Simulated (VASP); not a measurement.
# MnZn3 (Pm-3m) in VASP: further runs

Runs on MnZn3. Level: PBEsol. Tasks: single point.

Everything below comes from runs of VASP 6.6.1. Logs are shortened: lines on timing, memory, paths and dates and some standing lists are left out, and cuts for length are marked.

**1. The cell of the first run**

The structure is cubic, space group Pm-3m (No. 221). The conventional cell has a = 3.860 Å, b = 3.860 Å, c = 3.860 Å, α = 90.00°, β = 90.00°, γ = 90.00°. Within 3.6 Å of Mn (site symmetry m-3m) lie 12 Zn at 2.73 Å. Zn (site symmetry 4/mmm) has 4 Mn at 2.73 Å and 8 Zn at 2.73 Å within 3.6 Å.

**2. Single point, PBEsol, collinear spin, ferromagnetic start**

INCAR

```
SYSTEM = MnZn3
PREC = Accurate
ENCUT = 520
EDIFF = 1E-7
ISMEAR = -1
SIGMA = 0.03
LREAL = .FALSE.
LASPH = .TRUE.
NELM = 150
ALGO = Normal
ISIF = 2
LWAVE = .FALSE.
LCHARG = .FALSE.
ISPIN = 2
MAGMOM = 3.23 0 0 0
LORBIT = 11
NUPDOWN = 3.23
LMAXMIX = 4
GGA = PS
NBANDS = 36
```

KPOINTS

```
Automatic mesh
0
G
  7 7 7
  0 0 0
```

POSCAR

```
MnZn3
1.0
    3.8600000000      0.0000000000      0.0000000000
    0.0000000000      3.8600000000      0.0000000000
    0.0000000000      0.0000000000      3.8600000000
Mn Zn
1 3
Direct
    0.0000000000      0.0000000000      0.0000000000
    0.0000000000      0.5000000000      0.5000000000
    0.5000000000      0.0000000000      0.5000000000
    0.5000000000      0.5000000000      0.0000000000
```

Potentials or basis: VASP PAW PBE potentials, release 64 (Mn_pv, Zn).

On the command line:

```bash
cat potpaw_PBE.64/Mn_pv/POTCAR potpaw_PBE.64/Zn/POTCAR > POTCAR
mpirun -np 1 vasp_std > vasp.out
```

OUTCAR:

```text
SYSTEM = MnZn3
   PREC = Accurate
   ENCUT = 520
   EDIFF = 1E-7
   ISMEAR = -1
   LREAL = .FALSE.
   LASPH = .TRUE.
   NELM = 150
   ISIF = 2
   ISPIN = 2
   LORBIT = 11
   NUPDOWN = 3.23
   GGA = PS

 ion  position               nearest neighbor table
   1  0.000  0.000  0.000-   2 2.73   3 2.73   4 2.73   2 2.73   3 2.73   2 2.73   4 2.73   2 2.73
                             3 2.73   4 2.73   3 2.73   4 2.73
   2  0.000  0.500  0.500-   1 2.73   3 2.73   4 2.73   1 2.73   4 2.73   1 2.73   3 2.73   1 2.73
                             3 2.73   4 2.73   4 2.73   3 2.73
   3  0.500  0.000  0.500-   1 2.73   2 2.73   4 2.73   1 2.73   4 2.73   2 2.73   4 2.73   4 2.73
                             1 2.73   2 2.73   1 2.73   2 2.73
   4  0.500  0.500  0.000-   1 2.73   2 2.73   3 2.73   2 2.73   3 2.73   1 2.73   3 2.73   3 2.73
                             1 2.73   2 2.73   2 2.73   1 2.73

  LATTYP: Found a simple cubic cell.
 ALAT       =     3.8600000000

  Lattice vectors:

 A1 = (   3.8600000000,   0.0000000000,   0.0000000000)
 A2 = (   0.0000000000,   3.8600000000,   0.0000000000)
 A3 = (   0.0000000000,   0.0000000000,   3.8600000000)

Analysis of symmetry for initial positions (statically):
=====================================================================
 Subroutine PRICEL returns:
 Original cell was already a primitive cell.

 Routine SETGRP: Setting up the symmetry group for a
 simple cubic supercell.

 Subroutine GETGRP returns: Found 48 space group operations
 (whereof 48 operations were pure point group operations)
 out of a pool of 48 trial point group operations.

The static configuration has the point symmetry O_h .

Analysis of symmetry for dynamics (positions and initial velocities):
=====================================================================
 Subroutine PRICEL returns:
 Original cell was already a primitive cell.

 Routine SETGRP: Setting up the symmetry group for a
 simple cubic supercell.

 Subroutine GETGRP returns: Found 48 space group operations
 (whereof 48 operations were pure point group operations)
 out of a pool of 48 trial point group operations.

The dynamic configuration has the point symmetry O_h .

Analysis of structural, dynamic, and magnetic symmetry:
=====================================================================
 Subroutine PRICEL returns:
 Original cell was already a primitive cell.

 Routine SETGRP: Setting up the symmetry group for a
 simple cubic supercell.

 Subroutine GETGRP returns: Found 48 space group operations
 (whereof 48 operations were pure point group operations)
 out of a pool of 48 trial point group operations.

The overall configuration has the point symmetry O_h .

 Subroutine INISYM returns: Found 48 space group operations
 (whereof 48 operations are pure point group operations),
 and found     1 'primitive' translations

----------------------------------------------------------------------------------------

                                     Primitive cell

  volume of cell :      57.5125

  direct lattice vectors                    reciprocal lattice vectors
     3.860000000  0.000000000  0.000000000     0.259067358  0.000000000  0.000000000
     0.000000000  3.860000000  0.000000000     0.000000000  0.259067358  0.000000000
     0.000000000  0.000000000  3.860000000     0.000000000  0.000000000  0.259067358

  length of vectors
     3.860000000  3.860000000  3.860000000     0.259067358  0.259067358  0.259067358

  position of ions in fractional coordinates (direct lattice)
     0.000000000  0.000000000  0.000000000
     0.000000000  0.500000000  0.500000000
     0.500000000  0.000000000  0.500000000
     0.500000000  0.500000000  0.000000000

  ion indices of the primitive-cell ions
   primitive index   ion index
                 1           1
                 2           2
                 3           3
                 4           4

----------------------------------------------------------------------------------------

 KPOINTS: Automatic mesh

Automatic generation of k-mesh.
 Grid dimensions read from file:
 generate k-points for:    7    7    7

 Generating k-lattice:

  Cartesian coordinates                     Fractional coordinates (reciprocal lattice)
     0.037009623  0.000000000  0.000000000     0.142857143  0.000000000  0.000000000
     0.000000000  0.037009623  0.000000000     0.000000000  0.142857143  0.000000000
     0.000000000  0.000000000  0.037009623     0.000000000  0.000000000  0.142857143

  Length of vectors
     0.037009623  0.037009623  0.037009623

  Shift w.r.t. Gamma in fractional coordinates (k-lattice)
     0.000000000  0.000000000  0.000000000

 Subroutine IBZKPT returns following result:
 ===========================================

 Found     20 irreducible k-points:

 Following reciprocal coordinates:
            Coordinates               Weight
  0.000000  0.000000  0.000000      1.000000
  0.142857  0.000000  0.000000      6.000000
  0.285714  0.000000  0.000000      6.000000
  0.428571  0.000000  0.000000      6.000000
  0.142857  0.142857  0.000000     12.000000
  0.285714  0.142857  0.000000     24.000000
[... 12 lines left out ...]
  0.428571  0.428571  0.285714     24.000000
  0.428571  0.428571  0.428571      8.000000
   k-points           NKPTS =     20   k-points in BZ     NKDIM =     20   number of bands    NBANDS=     36
   number of dos      NEDOS =    301   number of ions     NIONS =      4
   total plane-waves  NPLWV =  27000
   dimension x,y,z NGX =    30 NGY =   30 NGZ =   30
   dimension x,y,z NGXF=    60 NGYF=   60 NGZF=   60
   ions per type =               1   3
   NGX,Y,Z   is equivalent  to a cutoff of  12.92, 12.92, 12.92 a.u.
   NGXF,Y,Z  is equivalent  to a cutoff of  25.84, 25.84, 25.84 a.u.
 SYSTEM =  MnZn3
   PREC   = accura    normal or accurate (medium, high low for compatibility)
   ISTART =      0    job   : 0-new  1-cont  2-samecut
   ICHARG =      2    charge: 1-file 2-atom 10-const
   ISPIN  =      2    spin polarized calculation?
   LNONCOLLINEAR =      F non collinear calculations
   LSORBIT =      F    spin-orbit coupling
   LASPH  =      T    aspherical Exc in radial PAW
   ENCUT  =  520.0 eV  38.22 Ry    6.18 a.u.   7.18  7.18  7.18*2*pi/ulx,y,z
   NELM   =    150;   NELMIN=  2; NELMDL= -5     # of ELM steps
   EDIFF  = 0.1E-06   stopping-criterion for ELM
   LREAL  =      F    real-space projection
   EDIFFG = 0.1E-05   stopping-criterion for IOM
   NSW    =      0    number of steps for IOM
   IBRION =     -1    ionic relax: 0-MD 1-quasi-New 2-CG
   NFREE  =      0    steps in history (QN), initial steepest desc. (CG)
   ISIF   =      2    stress and relaxation
   ISYM   =      2    0-nonsym 1-usesym 2-fastsym
   POTIM  = 0.5000    time-step for ionic-motion
   TEBEG  =    0.0;   TEEND  =   0.0 temperature during run
   PSTRESS=    0.0 pullay stress
   NELECT =      49.0000    total number of electrons
   NUPDOWN=       3.2300    fix difference up-down
   EMIN   =  10.00;   EMAX   =-10.00  energy-range for DOS
   EFERMI =   0.00;   METHOD = LEGACY
   ISMEAR =    -1;   SIGMA  =   0.03  broadening in eV -4-tet -1-fermi 0-gaus
   EFERMI_NEDOS =   21; number of points for ismear=-14 and -15
   IALGO  =     38    algorithm
   IMIX   =      4    mixing-type and parameters
     AMIX     =   0.40;   BMIX     =  1.00
     AMIX_MAG =   1.60;   BMIX_MAG =  1.00
  volume/ion in A,a.u.               =      14.38        97.03
  Fermi-wavevector in a.u.,A,eV,Ry     =   1.551980  2.932818 32.771578  2.408643
  Thomas-Fermi vector in A             =   2.656422
   LORBIT       =     11    0 simple, 1 ext, 2 COOP (PROOUT), +10 PAW based schemes
   GGA     = PS    functional components
   LHFCALC =     F    Hartree Fock is set to
   AEXX    =    0.0000 exact exchange contribution
   IVDW    =     0    specifies the selected vdW correction
   LEPSILON=     F    determine dielectric tensor
   LRPA    =     F    only Hartree local field effects (RPA)
 spin polarized calculation
  energy-cutoff  :      520.00
  volume of cell :       57.51
 maximum number of plane-waves:      1562
 NGX is ok and might be reduce to    30
   NGX = 15   NGY = 15   NGZ = 15

 number of electron      48.9999899 magnetization       3.2299994

 Free energy of the ion-electron system (eV)
  ---------------------------------------------------
  ext. energy  EPLUGINS =         0.00000000
  ---------------------------------------------------
  free energy    TOTEN  =       -14.34212631 eV

  energy without entropy =      -14.33387686  energy(sigma->0) =      -14.33800158

 E-fermi :   3.9425     XC(G=0): -12.0998

 val. band max:        4.3074914565   @ k =   0.1429   0.0000   0.0000
 cond. band min:       3.9662384475   @ k =   0.2857   0.1429   0.0000
 fundamental gap:     -0.3412530090
 Fermi energy:         4.3105419828

 spin component 1

 k-point     1 :       0.0000    0.0000    0.0000
  band No.  band energies     occupation
      1     -45.2720      1.00000
      2     -45.2720      1.00000
      3     -45.2720      1.00000
      4      -5.8614      1.00000
      5      -3.9877      1.00000
      6      -3.7474      1.00000
[... 769 lines left out ...]
     35      19.9657      0.00000
     36      19.9658      0.00000
 Fermi energy:         3.9424759186

 spin component 2

 k-point     1 :       0.0000    0.0000    0.0000
  band No.  band energies     occupation
      1     -41.8449      1.00000
      2     -41.8449      1.00000
      3     -41.8449      1.00000
      4      -5.7847      1.00000
      5      -3.9571      1.00000
      6      -3.7437      1.00000
[... 769 lines left out ...]
     35      19.9782      0.00000
     36      19.9782      0.00000

------------------------ aborting loop because EDIFF is reached ----------------------------------------

  FORCE on cell =-STRESS in cart. coord.  units (eV):
  Direction    XX          YY          ZZ          XY          YZ          ZX
  --------------------------------------------------------------------------------------
  -------------------------------------------------------------------------------------
  Total       -2.4266383     -2.4266383     -2.4266383      0.0000000      0.0000000     -0.0000000
  in kB      -67.6010937    -67.6010937    -67.6010937      0.0000000      0.0000000     -0.0000000
  external PRESSURE =     -67.6010937 kB  Pullay stress =       0.0000000 kB

 VOLUME and BASIS-vectors are now :
 -----------------------------------------------------------------------------
  energy-cutoff  :      520.00
  volume of cell :       57.51
      direct lattice vectors                 reciprocal lattice vectors
     3.860000000  0.000000000  0.000000000     0.259067358  0.000000000  0.000000000
     0.000000000  3.860000000  0.000000000     0.000000000  0.259067358  0.000000000
     0.000000000  0.000000000  3.860000000     0.000000000  0.000000000  0.259067358

 POSITION                                       TOTAL-FORCE (eV/Angst)
 -----------------------------------------------------------------------------------
      0.00000      0.00000      0.00000         0.000000      0.000000      0.000000
      0.00000      1.93000      1.93000         0.000000      0.000000      0.000000
      1.93000      0.00000      1.93000         0.000000      0.000000      0.000000
      1.93000      1.93000      0.00000         0.000000      0.000000      0.000000
 -----------------------------------------------------------------------------------
    total drift:                                0.000000      0.000000     -0.000000

  FREE ENERGIE OF THE ION-ELECTRON SYSTEM (eV)
  ---------------------------------------------------
  free  energy   TOTEN  =       -14.3421263098 eV

  energy  without entropy=      -14.3338768573  energy(sigma->0) =      -14.33800158

 total charge

# of ion       s       p       d       tot
------------------------------------------
    1        0.269   6.215   5.040  11.525
    2        0.601   0.499   9.718  10.818
    3        0.601   0.499   9.718  10.818
    4        0.601   0.499   9.718  10.818
--------------------------------------------------
tot          2.072   7.713  34.194  43.979

 magnetization (x)

# of ion       s       p       d       tot
------------------------------------------
    1        0.038   0.019   3.240   3.297
    2       -0.033  -0.023   0.009  -0.047
    3       -0.033  -0.023   0.009  -0.047
    4       -0.033  -0.023   0.009  -0.047
--------------------------------------------------
tot         -0.063  -0.049   3.267   3.155
```

Wall time 72 s (1 thread of AMD EPYC 7R13 (Zen 3), shared host); peak memory 0.19 GiB.

What came out:

| Property | Result |
| --- | --- |
| Free energy | -14.3421 eV |
| Pressure | -6.8 GPa |
| Net moment | 3.23 μB per cell |
| Site moments | Mn +3.30; Zn -0.05 μB |
| Valence electrons inside the program's atomic spheres | Mn 11.53; Zn 10.82 |

Caveat: the cell stands under tension; the PAW data sets were made with another functional, which shifts forces and pressure a little; the total moment is fixed, so each spin has its own Fermi level and the state may be an excited one.

(Continued in part 2 of 2.)
